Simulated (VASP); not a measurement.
Set up this calculation in VASP 6.6.1, as the native input.

| Item | Value |
| --- | --- |
| Task | relaxation of cell and atoms |
| Functional | LDA |
| Potentials or basis | VASP PAW LDA potentials, release 64 (Sr_sv, Mg) |
| Cutoff | 600 eV |
| k mesh | 5 × 5 × 5 |
| Occupations | fermi-dirac, width 0.05 eV |
| Spin | no spin polarisation |
| Further INCAR settings | ALGO = Normal; EDIFF = 1e-06; IBRION = 2; EDIFFG = -0.01; NSW = 40; ISIF = 3 |

The structure of SrMg lies in POSCAR:

```
SrMg
1.0
    3.9000000000      0.0000000000      0.0000000000
    0.0000000000      3.9000000000      0.0000000000
    0.0000000000      0.0000000000      3.9000000000
Sr Mg
1 1
Direct
    0.5000000000      0.5000000000      0.5000000000
    0.0000000000      0.0000000000      0.0000000000
```

One way to write it, as run:

INCAR

```
SYSTEM = SrMg
  PREC = Accurate
  ENCUT = 600
  EDIFF = 1E-6
  ISMEAR = -1
  SIGMA = 0.05
  LREAL = .FALSE.
  LASPH = .TRUE.
  NELM = 100
  ALGO = Normal
  ISIF = 3
  LWAVE = .FALSE.
  LCHARG = .FALSE.
  GGA = CA
  IBRION = 2
  NSW = 40
  EDIFFG = -0.01
```

KPOINTS

```
Automatic mesh
0
G
  5 5 5
  0 0 0
```

Potentials or basis: VASP PAW LDA potentials, release 64 (Sr_sv, Mg).

Launch:

```bash
$ cat potpaw_LDA.64/Sr_sv/POTCAR potpaw_LDA.64/Mg/POTCAR > POTCAR
$ mpirun -np 1 vasp_std > vasp.out
```

Results of the run:

The relaxed volume is 33.13 Å³/atom. The relaxed cell is a = 4.047 Å, b = 4.047 Å, c = 4.047 Å, α = 90.00°, β = 90.00°, γ = 90.00°, the space group after relaxing (to 0.05 Å) is Pm-3m (No. 221) and the energy gained by relaxing is 32.6 meV/atom. The ionic steps are 3 and the pressure after relaxing is 0.0 GPa. The band gap on the k mesh is none (metal or under the smearing width).

Wall time 15 s on 1 thread of Intel(R) Xeon(R) Platinum 8488C (Sapphire Rapids), on a shared host, peak memory 0.16 GiB.
